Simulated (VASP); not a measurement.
# Y2In in VASP: reference runs

How does Y2In come out in PBE? The cell is run as given.

Everything below comes from runs of VASP 6.6.1. Logs are shortened: lines on timing, memory, paths and dates and some standing lists are left out, and cuts for length are marked.

## Step 1: The cell of the first run

The cell holds a slab with vacuum, 12 atoms: a = 5.370 Å, b = 5.370 Å, c = 26.883 Å, α = 90.00°, β = 90.00°, γ = 120.00°.

## Step 2: Single point, PBE (the (0 0 1) slab of Y2In, cut from the database cell, not relaxed)

The input, INCAR:

```
SYSTEM = Y2In
PREC     = Accurate       ! precision mode
ENCUT    = 520            ! plane-wave cutoff, eV
EDIFF    = 1E-7           ! SCF threshold, eV
ISMEAR   = -1             ! smearing method
SIGMA    = 0.05           ! smearing width, eV
LREAL    = .False.        ! projectors in reciprocal space
LASPH    = .True.         ! aspherical terms in the spheres
NELM     = 80             ! most SCF steps
ALGO     = Normal         ! electronic algorithm
ISIF     = 2              ! what is computed and relaxed
LWAVE    = .False.        ! write WAVECAR
LCHARG   = .True.         ! write CHGCAR
LDIPOL   = .True.       
IDIPOL   = 3            
DIPOL    = 0.5 0.5 0.489
GGA      = PE             ! functional
LELF     = .True.         ! ELF
LVHAR    = .True.       
LVACPOTAV= .True.       
NBANDS   = 82             ! bands
```

The input, KPOINTS:

```
regular mesh
0
Gamma
  6 6 1
  0 0 0
```

The input, POSCAR:

```
Y2In
1.0
    5.3700015509      0.0000000000      0.0000000000
   -2.6850007754      4.6505577615      0.0000000000
    0.0000000000      0.0000000000     26.8825000000
Y In
8 4
Direct
    0.6666666667      0.3333333334      0.2789919092
    0.0000000000      0.0000000000      0.3421370780
    0.3333333333      0.6666666666      0.4052822468
    0.0000000000      0.0000000000      0.4684274156
    0.6666666667      0.3333333334      0.5315725844
    0.0000000000      0.0000000000      0.5947177532
    0.3333333333      0.6666666666      0.6578629220
    0.0000000000      0.0000000000      0.7210080908
    0.3333333333      0.6666666666      0.2789919092
    0.6666666667      0.3333333334      0.4052822468
    0.3333333333      0.6666666666      0.5315725844
    0.6666666667      0.3333333334      0.6578629220
```

Potentials or basis: VASP PAW PBE potentials, release 64 (Y_sv, In_d).

Run with:

```
> cat potpaw_PBE.64/Y_sv/POTCAR potpaw_PBE.64/In_d/POTCAR > POTCAR
> mpirun -np 1 vasp_std > vasp.out
```

OUTCAR:

```text
SYSTEM = Y2In
   PREC = Accurate
   ENCUT = 520
   EDIFF = 1E-7
   ISMEAR = -1
   LREAL = .False.
   LASPH = .True.
   NELM = 80
   ISIF = 2
   GGA = PE

 ion  position               nearest neighbor table
   1  0.667  0.333  0.279-   9 3.10   9 3.10   9 3.10  10 3.40   2 3.53   2 3.53   2 3.53
   2  0.000  0.000  0.342-   4 3.40   9 3.53   3 3.53   1 3.53  10 3.53   9 3.53  10 3.53   3 3.53
                             1 3.53  10 3.53   1 3.53   3 3.53   9 3.53
   3  0.333  0.667  0.405-  10 3.10  10 3.10  10 3.10   9 3.40  11 3.40   4 3.53   2 3.53   2 3.53
                             4 3.53   4 3.53   2 3.53
   4  0.000  0.000  0.468-   2 3.40   6 3.40   3 3.53  10 3.53   5 3.53  11 3.53   3 3.53  10 3.53
                             5 3.53  11 3.53  10 3.53   3 3.53   5 3.53  11 3.53
   5  0.667  0.333  0.532-  11 3.10  11 3.10  11 3.10  12 3.40  10 3.40   6 3.53   4 3.53   6 3.53
                             4 3.53   6 3.53   4 3.53
   6  0.000  0.000  0.595-   8 3.40   4 3.40   7 3.53  11 3.53   5 3.53  12 3.53  11 3.53  12 3.53
                             7 3.53   5 3.53   5 3.53  12 3.53   7 3.53  11 3.53
   7  0.333  0.667  0.658-  12 3.10  12 3.10  12 3.10  11 3.40   8 3.53   6 3.53   8 3.53   6 3.53
                             6 3.53   8 3.53
   8  0.000  0.000  0.721-   6 3.40   7 3.53  12 3.53  12 3.53   7 3.53  12 3.53   7 3.53
   9  0.333  0.667  0.279-   1 3.10   1 3.10   1 3.10   3 3.40   2 3.53   2 3.53   2 3.53
  10  0.667  0.333  0.405-   3 3.10   3 3.10   3 3.10   1 3.40   5 3.40   2 3.53   4 3.53   2 3.53
                             4 3.53   2 3.53   4 3.53
  11  0.333  0.667  0.532-   5 3.10   5 3.10   5 3.10   7 3.40   3 3.40   6 3.53   4 3.53   6 3.53
                             4 3.53   6 3.53   4 3.53
  12  0.667  0.333  0.658-   7 3.10   7 3.10   7 3.10   5 3.40   8 3.53   6 3.53   8 3.53   6 3.53
                             6 3.53   8 3.53

  LATTYP: Found a hexagonal cell.
 ALAT       =     5.3700015509
 C/A-ratio  =     5.0060506957

  Lattice vectors:

 A1 = (   5.3700015509,   0.0000000000,   0.0000000000)
 A2 = (  -2.6850007754,   4.6505577615,   0.0000000000)
 A3 = (   0.0000000000,   0.0000000000,  26.8825000000)

Analysis of symmetry for initial positions (statically):
=====================================================================
 Subroutine PRICEL returns:
 Original cell was already a primitive cell.

 Routine SETGRP: Setting up the symmetry group for a
 hexagonal supercell.

 Subroutine GETGRP returns: Found  6 space group operations
 (whereof  6 operations were pure point group operations)
 out of a pool of 24 trial point group operations.

The static configuration has the point symmetry C_3v.

Analysis of symmetry for dynamics (positions and initial velocities):
=====================================================================
[... 135 lines left out ...]
  Thomas-Fermi vector in A             =   2.100976
   LORBIT       =      0    0 simple, 1 ext, 2 COOP (PROOUT), +10 PAW based schemes
   GGA     = PE    functional components
   LHFCALC =     F    Hartree Fock is set to
   AEXX    =    0.0000 exact exchange contribution
   IVDW    =     0    specifies the selected vdW correction
   LEPSILON=     F    determine dielectric tensor
   LRPA    =     F    only Hartree local field effects (RPA)
 non-spin polarized calculation
  energy-cutoff  :      520.00
  volume of cell :      671.35
 maximum number of plane-waves:     18108
 NGX is ok and might be reduce to    40
   NGX = 19   NGY = 19   NGZ = 99

 dipolmoment           0.000000      0.000000      0.028880 electrons x Angstroem

 number of electron     140.0000006 magnetization

 dipolmoment           0.000000      0.000000     -0.116679 electrons x Angstroem

 Free energy of the ion-electron system (eV)
  ---------------------------------------------------
  ext. energy  EPLUGINS =         0.00000000
  ---------------------------------------------------
  free energy    TOTEN  =       -62.99944932 eV

  energy without entropy =      -62.85152384  energy(sigma->0) =      -62.92548658

 E-fermi :   0.9451     XC(G=0):  -5.8046

 val. band max:        0.9378448790   @ k =   0.1667   0.0000   0.0000
 cond. band min:       0.9512895052   @ k =   0.3333   0.0000   0.0000
 fundamental gap:      0.0134446262
 Fermi energy:         0.9451090882

 k-point     1 :       0.0000    0.0000    0.0000
  band No.  band energies     occupation
      1     -42.9663      2.00000
      2     -42.3765      2.00000
      3     -42.1160      2.00000
      4     -41.9515      2.00000
      5     -41.9307      2.00000
      6     -41.9162      2.00000
[... 584 lines left out ...]
     81       2.3330      0.00000
     82       2.4843      0.00000

------------------------ aborting loop because EDIFF is reached ----------------------------------------

  FORCE on cell =-STRESS in cart. coord.  units (eV):
  Direction    XX          YY          ZZ          XY          YZ          ZX
  --------------------------------------------------------------------------------------
  -------------------------------------------------------------------------------------
  Total       -2.2506618     -2.2506618     -0.4096532     -0.0000000      0.0000000      0.0000000
  in kB       -5.3712049     -5.3712049     -0.9776375     -0.0000000      0.0000000      0.0000000
  external PRESSURE =      -3.9066824 kB  Pullay stress =       0.0000000 kB

 VOLUME and BASIS-vectors are now :
 -----------------------------------------------------------------------------
  energy-cutoff  :      520.00
  volume of cell :      671.35
      direct lattice vectors                 reciprocal lattice vectors
     5.370001551  0.000000000  0.000000000     0.186219686  0.107513986  0.000000000
    -2.685000775  4.650557761  0.000000000     0.000000000  0.215027971  0.000000000
     0.000000000  0.000000000 26.882500000     0.000000000  0.000000000  0.037198921

 POSITION                                       TOTAL-FORCE (eV/Angst)
 -----------------------------------------------------------------------------------
      2.68500      1.55019      7.50000        -0.000000     -0.000000     -0.031809
      0.00000      0.00000      9.19750        -0.000000     -0.000000     -0.563109
      0.00000      3.10037     10.89500        -0.000000     -0.000000     -0.172455
      0.00000      0.00000     12.59250        -0.000000     -0.000000      0.218439
      2.68500      1.55019     14.29000         0.000000      0.000000     -0.252198
      0.00000      0.00000     15.98750        -0.000000     -0.000000      0.223224
      0.00000      3.10037     17.68500         0.000000      0.000000     -0.474761
      0.00000      0.00000     19.38250        -0.000000     -0.000000      0.034780
      0.00000      3.10037      7.50000         0.000000      0.000000      0.550086
      2.68500      1.55019     10.89500        -0.000000      0.000000      0.003058
      0.00000      3.10037     14.29000        -0.000000      0.000000      0.123769
      2.68500      1.55019     17.68500         0.000000     -0.000000      0.340976
 -----------------------------------------------------------------------------------
    total drift:                               -0.000001      0.000000     -0.000174

  FREE ENERGIE OF THE ION-ELECTRON SYSTEM (eV)
  ---------------------------------------------------
  free  energy   TOTEN  =       -62.9994493157 eV

  energy  without entropy=      -62.8515238353  energy(sigma->0) =      -62.92548658

 vacuum level on the upper side and lower side of the slab         3.675         4.522
```

stdout:

```text
POSCAR found type information on POSCAR Y In
 POSCAR found :  2 types and      12 ions
 scaLAPACK will be used
 LDA part: xc-table for (Slater+PW92), standard interpolation
 POSCAR, INCAR and KPOINTS ok, starting setup
 FFT: planning ... GRIDC
 FFT: planning ... GRID_SOFT
 FFT: planning ... GRID
 WAVECAR not read
 entering main loop
 -----------------------------------------------------------------------------
|                                                                             |
|           W    W    AA    RRRRR   N    N  II  N    N   GGGG   !!!           |
|           W    W   A  A   R    R  NN   N  II  NN   N  G    G  !!!           |
|           W    W  A    A  R    R  N N  N  II  N N  N  G       !!!           |
|           W WW W  AAAAAA  RRRRR   N  N N  II  N  N N  G  GGG   !            |
|           WW  WW  A    A  R   R   N   NN  II  N   NN  G    G                |
|           W    W  A    A  R    R  N    N  II  N    N   GGGG   !!!           |
|                                                                             |
|     Did not find any points to average over, which means that no vacuum     |
|     field-free region was found. Please increase the size of  your cell     |
|     in the dimension of the dipole correction to obtain accurate            |
|     workfunction values.                                                    |
|                                                                             |
 -----------------------------------------------------------------------------
```

Wall time 58 min (1 thread of Intel Xeon Platinum 8488C (Sapphire Rapids), shared host); peak memory 0.82 GiB.

What came out:

- Free energy: -62.9994 eV
- Largest force: 0.563 eV/Å
- Band gap on the k mesh: none (metal or under the smearing width)
- Work function of the upper face: 2.73 eV
- Work function of the lower face: 3.58 eV

Forces in eV/Å, atoms in the order of the input:
```
Y    0.000  0.000 -0.032
Y    0.000  0.000 -0.563
Y    0.000  0.000 -0.172
Y    0.000  0.000  0.218
Y    0.000  0.000 -0.252
Y    0.000  0.000  0.223
Y    0.000  0.000 -0.475
Y    0.000  0.000  0.035
In   0.000  0.000  0.550
In   0.000  0.000  0.003
In   0.000  0.000  0.124
In   0.000  0.000  0.341
```
